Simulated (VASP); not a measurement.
# HfTeSe (P3m1) in VASP: notebook

Runs on HfTeSe. Level: PBEsol. Tasks: single point.

Everything below comes from runs of VASP 6.6.1. Logs are shortened: lines on timing, memory, paths and dates and some standing lists are left out, and cuts for length are marked.

### 1 The cell of the first run

The structure is trigonal, space group P3m1 (No. 156). Conventional cell: a = 3.884 Å, b = 3.884 Å, c = 6.905 Å, α = 90.00°, β = 90.00°, γ = 120.00°. Hf (site symmetry 3m) has 3 Se at 2.69 Å and 3 Te at 2.91 Å within 3.5 Å. Within 3.8 Å of Te (site symmetry 3m) lie 3 Hf at 2.91 Å. Se (site symmetry 3m) has 3 Hf at 2.69 Å within 3.5 Å.

### 2 Single point, PBEsol

File INCAR:

```
ALGO = Normal
EDIFF = 1E-6
ENCUT = 500
GGA = PS
GGA_COMPAT = False
ISIF = 2
ISMEAR = -1
LASPH = True
LCHARG = False
LREAL = False
LWAVE = False
NBANDS = 18
NELM = 120
PREC = Accurate
SIGMA = 0.05
```

File KPOINTS:

```
k-points
0
Gamma
  8 8 4
```

File POSCAR:

```
HfTeSe
1.0
    3.8840129109      0.0000000000      0.0000000000
   -1.9420064555      3.3636538495      0.0000000000
    0.0000000000      0.0000000000      6.9049712430
Hf Te Se
1 1 1
Direct
    0.0000000000      0.0000000000      0.9817656800
    0.6666666667      0.3333333333      0.2507150000
    0.3333333333      0.6666666667      0.7675193100
```

Potentials or basis: VASP PAW PBE potentials, release 64 (Hf_pv, Te, Se).

Run with:

```bash
> cat potpaw_PBE.64/Hf_pv/POTCAR potpaw_PBE.64/Te/POTCAR potpaw_PBE.64/Se/POTCAR > POTCAR
> mpirun -np 1 vasp_std > vasp.out
```

OUTCAR:

```text
EDIFF = 1E-6
   ENCUT = 500
   GGA = PS
   ISIF = 2
   ISMEAR = -1
   LASPH = True
   LREAL = False
   NELM = 120
   PREC = Accurate

 ion  position               nearest neighbor table
   1  0.000  0.000  0.982-   3 2.69   3 2.69   3 2.69   2 2.91   2 2.91   2 2.91
   2  0.667  0.333  0.251-   1 2.91   1 2.91   1 2.91
   3  0.333  0.667  0.768-   1 2.69   1 2.69   1 2.69

  LATTYP: Found a hexagonal cell.
 ALAT       =     3.8840129109
 C/A-ratio  =     1.7777930716

  Lattice vectors:

 A1 = (   3.8840129109,   0.0000000000,   0.0000000000)
 A2 = (  -1.9420064555,   3.3636538495,   0.0000000000)
 A3 = (   0.0000000000,   0.0000000000,   6.9049712430)

Analysis of symmetry for initial positions (statically):
=====================================================================
 Subroutine PRICEL returns:
 Original cell was already a primitive cell.

 Routine SETGRP: Setting up the symmetry group for a
 hexagonal supercell.

 Subroutine GETGRP returns: Found  6 space group operations
 (whereof  6 operations were pure point group operations)
 out of a pool of 24 trial point group operations.

The static configuration has the point symmetry C_3v.

Analysis of symmetry for dynamics (positions and initial velocities):
=====================================================================
 Subroutine PRICEL returns:
 Original cell was already a primitive cell.

 Routine SETGRP: Setting up the symmetry group for a
 hexagonal supercell.

 Subroutine GETGRP returns: Found  6 space group operations
 (whereof  6 operations were pure point group operations)
 out of a pool of 24 trial point group operations.

The dynamic configuration has the point symmetry C_3v.

 Subroutine INISYM returns: Found  6 space group operations
 (whereof  6 operations are pure point group operations),
 and found     1 'primitive' translations

----------------------------------------------------------------------------------------

                                     Primitive cell

  volume of cell :      90.2098

  direct lattice vectors                    reciprocal lattice vectors
     3.884012911  0.000000000  0.000000000     0.257465674  0.148647876  0.000000000
    -1.942006456  3.363653849  0.000000000     0.000000000  0.297295752  0.000000000
     0.000000000  0.000000000  6.904971243     0.000000000  0.000000000  0.144823195

  length of vectors
     3.884012911  3.884012911  6.904971243     0.297295752  0.297295752  0.144823195

  position of ions in fractional coordinates (direct lattice)
     0.000000000  0.000000000  0.981765680
     0.666666667  0.333333333  0.250715000
     0.333333333  0.666666667  0.767519310

  ion indices of the primitive-cell ions
   primitive index   ion index
                 1           1
                 2           2
                 3           3

----------------------------------------------------------------------------------------

 KPOINTS: k-points

Automatic generation of k-mesh.
 Grid dimensions read from file:
 generate k-points for:    8    8    4

 Generating k-lattice:

  Cartesian coordinates                     Fractional coordinates (reciprocal lattice)
     0.032183209  0.018580984  0.000000000     0.125000000  0.000000000  0.000000000
     0.000000000  0.037161969  0.000000000     0.000000000  0.125000000  0.000000000
     0.000000000  0.000000000  0.036205799     0.000000000  0.000000000  0.250000000

  Length of vectors
     0.037161969  0.037161969  0.036205799

  Shift w.r.t. Gamma in fractional coordinates (k-lattice)
     0.000000000  0.000000000  0.000000000

 Subroutine IBZKPT returns following result:
 ===========================================

 Found     35 irreducible k-points:

 Following reciprocal coordinates:
            Coordinates               Weight
  0.000000  0.000000  0.000000      1.000000
  0.125000  0.000000  0.000000      6.000000
  0.250000  0.000000  0.000000      6.000000
  0.375000 -0.000000  0.000000      6.000000
  0.500000  0.000000  0.000000      3.000000
  0.125000  0.125000  0.000000      6.000000
[... 16 lines left out ...]
 -0.125000  0.500000  0.250000     12.000000
  0.250000  0.250000  0.250000     12.000000
 [... further k-points ...]
   k-points           NKPTS =     35   k-points in BZ     NKDIM =     35   number of bands    NBANDS=     18
   number of dos      NEDOS =    301   number of ions     NIONS =      3
   total plane-waves  NPLWV =  39200
   dimension x,y,z NGX =    28 NGY =   28 NGZ =   50
   dimension x,y,z NGXF=    56 NGYF=   56 NGZF=  100
   ions per type =               1   1   1
   NGX,Y,Z   is equivalent  to a cutoff of  11.98, 11.98, 12.04 a.u.
   NGXF,Y,Z  is equivalent  to a cutoff of  23.97, 23.97, 24.08 a.u.
 SYSTEM =  unknown system
   PREC   = accura    normal or accurate (medium, high low for compatibility)
   ISTART =      0    job   : 0-new  1-cont  2-samecut
   ICHARG =      2    charge: 1-file 2-atom 10-const
   ISPIN  =      1    spin polarized calculation?
   LNONCOLLINEAR =      F non collinear calculations
   LSORBIT =      F    spin-orbit coupling
   LASPH  =      T    aspherical Exc in radial PAW
   ENCUT  =  500.0 eV  36.75 Ry    6.06 a.u.   7.08  7.08 12.59*2*pi/ulx,y,z
   NELM   =    120;   NELMIN=  2; NELMDL= -5     # of ELM steps
   EDIFF  = 0.1E-05   stopping-criterion for ELM
   LREAL  =      F    real-space projection
   EDIFFG = 0.1E-04   stopping-criterion for IOM
   NSW    =      0    number of steps for IOM
   IBRION =     -1    ionic relax: 0-MD 1-quasi-New 2-CG
   NFREE  =      0    steps in history (QN), initial steepest desc. (CG)
   ISIF   =      2    stress and relaxation
   ISYM   =      2    0-nonsym 1-usesym 2-fastsym
   POTIM  = 0.5000    time-step for ionic-motion
   TEBEG  =    0.0;   TEEND  =   0.0 temperature during run
   PSTRESS=    0.0 pullay stress
   NELECT =      22.0000    total number of electrons
   NUPDOWN=      -1.0000    fix difference up-down
   EMIN   =  10.00;   EMAX   =-10.00  energy-range for DOS
   EFERMI =   0.00;   METHOD = LEGACY
   ISMEAR =    -1;   SIGMA  =   0.05  broadening in eV -4-tet -1-fermi 0-gaus
   EFERMI_NEDOS =   21; number of points for ismear=-14 and -15
   IALGO  =     38    algorithm
   IMIX   =      4    mixing-type and parameters
     AMIX     =   0.40;   BMIX     =  1.00
     AMIX_MAG =   1.60;   BMIX_MAG =  1.00
  volume/ion in A,a.u.               =      30.07       202.92
  Fermi-wavevector in a.u.,A,eV,Ry     =   1.022817  1.932843 14.233787  1.046154
  Thomas-Fermi vector in A             =   2.156516
   LORBIT       =      0    0 simple, 1 ext, 2 COOP (PROOUT), +10 PAW based schemes
   GGA     = PS    functional components
   LHFCALC =     F    Hartree Fock is set to
   AEXX    =    0.0000 exact exchange contribution
   IVDW    =     0    specifies the selected vdW correction
   LEPSILON=     F    determine dielectric tensor
   LRPA    =     F    only Hartree local field effects (RPA)
 non-spin polarized calculation
  energy-cutoff  :      500.00
  volume of cell :       90.21
 maximum number of plane-waves:      2307
   NGX = 15   NGY = 15   NGZ = 25

 number of electron      21.9999998 magnetization

 Free energy of the ion-electron system (eV)
  ---------------------------------------------------
  ext. energy  EPLUGINS =         0.00000000
  ---------------------------------------------------
  free energy    TOTEN  =       -21.01333262 eV

  energy without entropy =      -21.00660845  energy(sigma->0) =      -21.00997053

 E-fermi :   3.8078     XC(G=0):  -9.2462

 val. band max:        3.7668316346   @ k =   0.5000   0.0000   0.5000
 cond. band min:       3.8582433483   @ k =   0.5000   0.0000   0.2500
 fundamental gap:      0.0914117137
 Fermi energy:         3.8077620803

 k-point     1 :       0.0000    0.0000    0.0000
  band No.  band energies     occupation
      1     -27.8902      2.00000
      2     -27.8738      2.00000
      3     -27.8738      2.00000
      4      -9.7046      2.00000
      5      -7.5283      2.00000
      6      -1.3555      2.00000
[... 10 lines left out ...]
     17       7.9008      0.00000
     18       8.6782      0.00000

 k-point     2 :       0.1250    0.0000    0.0000
  band No.  band energies     occupation
      1     -27.8887      2.00000
      2     -27.8856      2.00000
      3     -27.8767      2.00000
      4      -9.6012      2.00000
      5      -7.4505      2.00000
      6      -1.1597      2.00000
[... 10 lines left out ...]
     17       8.1415      0.00000
     18       9.6707      0.00000

 k-point     3 :       0.2500    0.0000    0.0000
  band No.  band energies     occupation
      1     -27.9183      2.00000
      2     -27.8839      2.00000
      3     -27.8808      2.00000
      4      -9.3522      2.00000
      5      -7.2196      2.00000
      6      -0.6894      2.00000
[... 10 lines left out ...]
     17       9.1176      0.00000
     18       9.8619      0.00000

 k-point     4 :       0.3750   -0.0000    0.0000
  band No.  band energies     occupation
      1     -27.9493      2.00000
      2     -27.8911      2.00000
      3     -27.8743      2.00000
      4      -9.1099      2.00000
      5      -6.8937      2.00000
      6      -1.0454      2.00000
[... 10 lines left out ...]
     17       8.8437      0.00000
     18       9.3366      0.00000

 k-point     5 :       0.5000    0.0000    0.0000
  band No.  band energies     occupation
      1     -27.9621      2.00000
      2     -27.8941      2.00000
      3     -27.8716      2.00000
      4      -9.0135      2.00000
      5      -6.7131      2.00000
      6      -1.4907      2.00000
[... 10 lines left out ...]
     17       8.5635      0.00000
     18       9.5606      0.00000

 k-point     6 :       0.1250    0.1250    0.0000
  band No.  band energies     occupation
      1     -27.9077      2.00000
      2     -27.8842      2.00000
      3     -27.8818      2.00000
      4      -9.4249      2.00000
      5      -7.2950      2.00000
      6      -0.8032      2.00000
[... 10 lines left out ...]
     17       9.1805      0.00000
     18      10.5652      0.00000

 k-point     7 :       0.2500    0.1250    0.0000
  band No.  band energies     occupation
      1     -27.9356      2.00000
      2     -27.8938      2.00000
      3     -27.8762      2.00000
      4      -9.1800      2.00000
      5      -7.0052      2.00000
      6      -0.5957      2.00000
[... 10 lines left out ...]
     17       9.2255      0.00000
     18      10.0714      0.00000

 k-point     8 :       0.3750    0.1250    0.0000
  band No.  band energies     occupation
      1     -27.9550      2.00000
      2     -27.9012      2.00000
      3     -27.8716      2.00000
      4      -9.0139      2.00000
      5      -6.7212      2.00000
      6      -1.2298      2.00000
[... 10 lines left out ...]
     17       9.3076      0.00000
     18       9.7361      0.00000
[... 229 lines left out ...]
     17       9.3944      0.00000
     18      10.4612      0.00000

 k-point    20 :       0.2500    0.1250    0.2500
  band No.  band energies     occupation
      1     -27.9356      2.00000
      2     -27.8938      2.00000
      3     -27.8762      2.00000
      4      -9.1757      2.00000
      5      -7.0122      2.00000
      6      -0.7349      2.00000
[... 10 lines left out ...]
     17       8.7988      0.00000
     18      10.0712      0.00000

 k-point    21 :      -0.1250    0.3750    0.2500
  band No.  band energies     occupation
      1     -27.9356      2.00000
      2     -27.8938      2.00000
      3     -27.8762      2.00000
      4      -9.1726      2.00000
      5      -7.0233      2.00000
      6      -0.5784      2.00000
[... 10 lines left out ...]
     17       9.5006      0.00000
     18       9.9270      0.00000

 k-point    22 :       0.3750    0.1250    0.2500
  band No.  band energies     occupation
      1     -27.9550      2.00000
      2     -27.9012      2.00000
      3     -27.8716      2.00000
      4      -9.0151      2.00000
      5      -6.7130      2.00000
      6      -1.2844      2.00000
[... 10 lines left out ...]
     17       8.8491      0.00000
     18       9.4760      0.00000

 k-point    23 :      -0.1250    0.5000    0.2500
  band No.  band energies     occupation
      1     -27.9550      2.00000
      2     -27.9012      2.00000
      3     -27.8716      2.00000
      4      -9.0127      2.00000
      5      -6.7228      2.00000
      6      -1.2282      2.00000
[... 10 lines left out ...]
     17       9.2341      0.00000
     18       9.5702      0.00000

 k-point    24 :       0.2500    0.2500    0.2500
  band No.  band energies     occupation
      1     -27.9453      2.00000
      2     -27.9110      2.00000
      3     -27.8717      2.00000
      4      -9.0132      2.00000
      5      -6.7302      2.00000
      6      -0.8411      2.00000
[... 10 lines left out ...]
     17       9.1593      0.00000
     18       9.9241      0.00000

 [... further k-points ...]

------------------------ aborting loop because EDIFF is reached ----------------------------------------

  FORCE on cell =-STRESS in cart. coord.  units (eV):
  Direction    XX          YY          ZZ          XY          YZ          ZX
  --------------------------------------------------------------------------------------
  -------------------------------------------------------------------------------------
  Total       -2.0259842     -2.0259842     -1.4167486      0.0000000      0.0000000      0.0000000
  in kB      -35.9826208    -35.9826208    -25.1622540      0.0000000      0.0000000      0.0000000
  external PRESSURE =     -32.3758319 kB  Pullay stress =       0.0000000 kB

 VOLUME and BASIS-vectors are now :
 -----------------------------------------------------------------------------
  energy-cutoff  :      500.00
  volume of cell :       90.21
      direct lattice vectors                 reciprocal lattice vectors
     3.884012911  0.000000000  0.000000000     0.257465674  0.148647876  0.000000000
    -1.942006456  3.363653849  0.000000000     0.000000000  0.297295752  0.000000000
     0.000000000  0.000000000  6.904971243     0.000000000  0.000000000  0.144823195

 POSITION                                       TOTAL-FORCE (eV/Angst)
 -----------------------------------------------------------------------------------
      0.00000      0.00000      6.77906         0.000000     -0.000000     -0.047109
      1.94201      1.12122      1.73118         0.000000     -0.000000     -0.272992
     -0.00000      2.24244      5.29970        -0.000000      0.000000      0.320102
 -----------------------------------------------------------------------------------
    total drift:                               -0.000000     -0.000000      0.000547

  FREE ENERGIE OF THE ION-ELECTRON SYSTEM (eV)
  ---------------------------------------------------
  free  energy   TOTEN  =       -21.0133326186 eV

  energy  without entropy=      -21.0066084494  energy(sigma->0) =      -21.00997053
```

Wall time 28 s (1 thread of Intel Xeon 6975P-C (Granite Rapids), shared host); peak memory 0.22 GiB.

Results:

* Free energy: -21.0133 eV
* Pressure: -3.2 GPa
* Largest force: 0.320 eV/Å
* Band gap on the k mesh: zero (band 11 reaches 3.95 eV, above the bottom of band 12 at 3.77 eV)

Forces in eV/Å, atoms in the order of the input:
```
Hf   0.000  0.000 -0.047
Te   0.000  0.000 -0.273
Se   0.000  0.000  0.320
```

Caveat: the PAW data sets were made with another functional, which shifts forces and pressure a little; spin-orbit coupling is left out, which moves the levels of the heavy elements; this functional lacks dispersion, which binds the layers, so the pressure and a relaxed spacing across them are unreliable.

(Continued in part 2 of 2.)
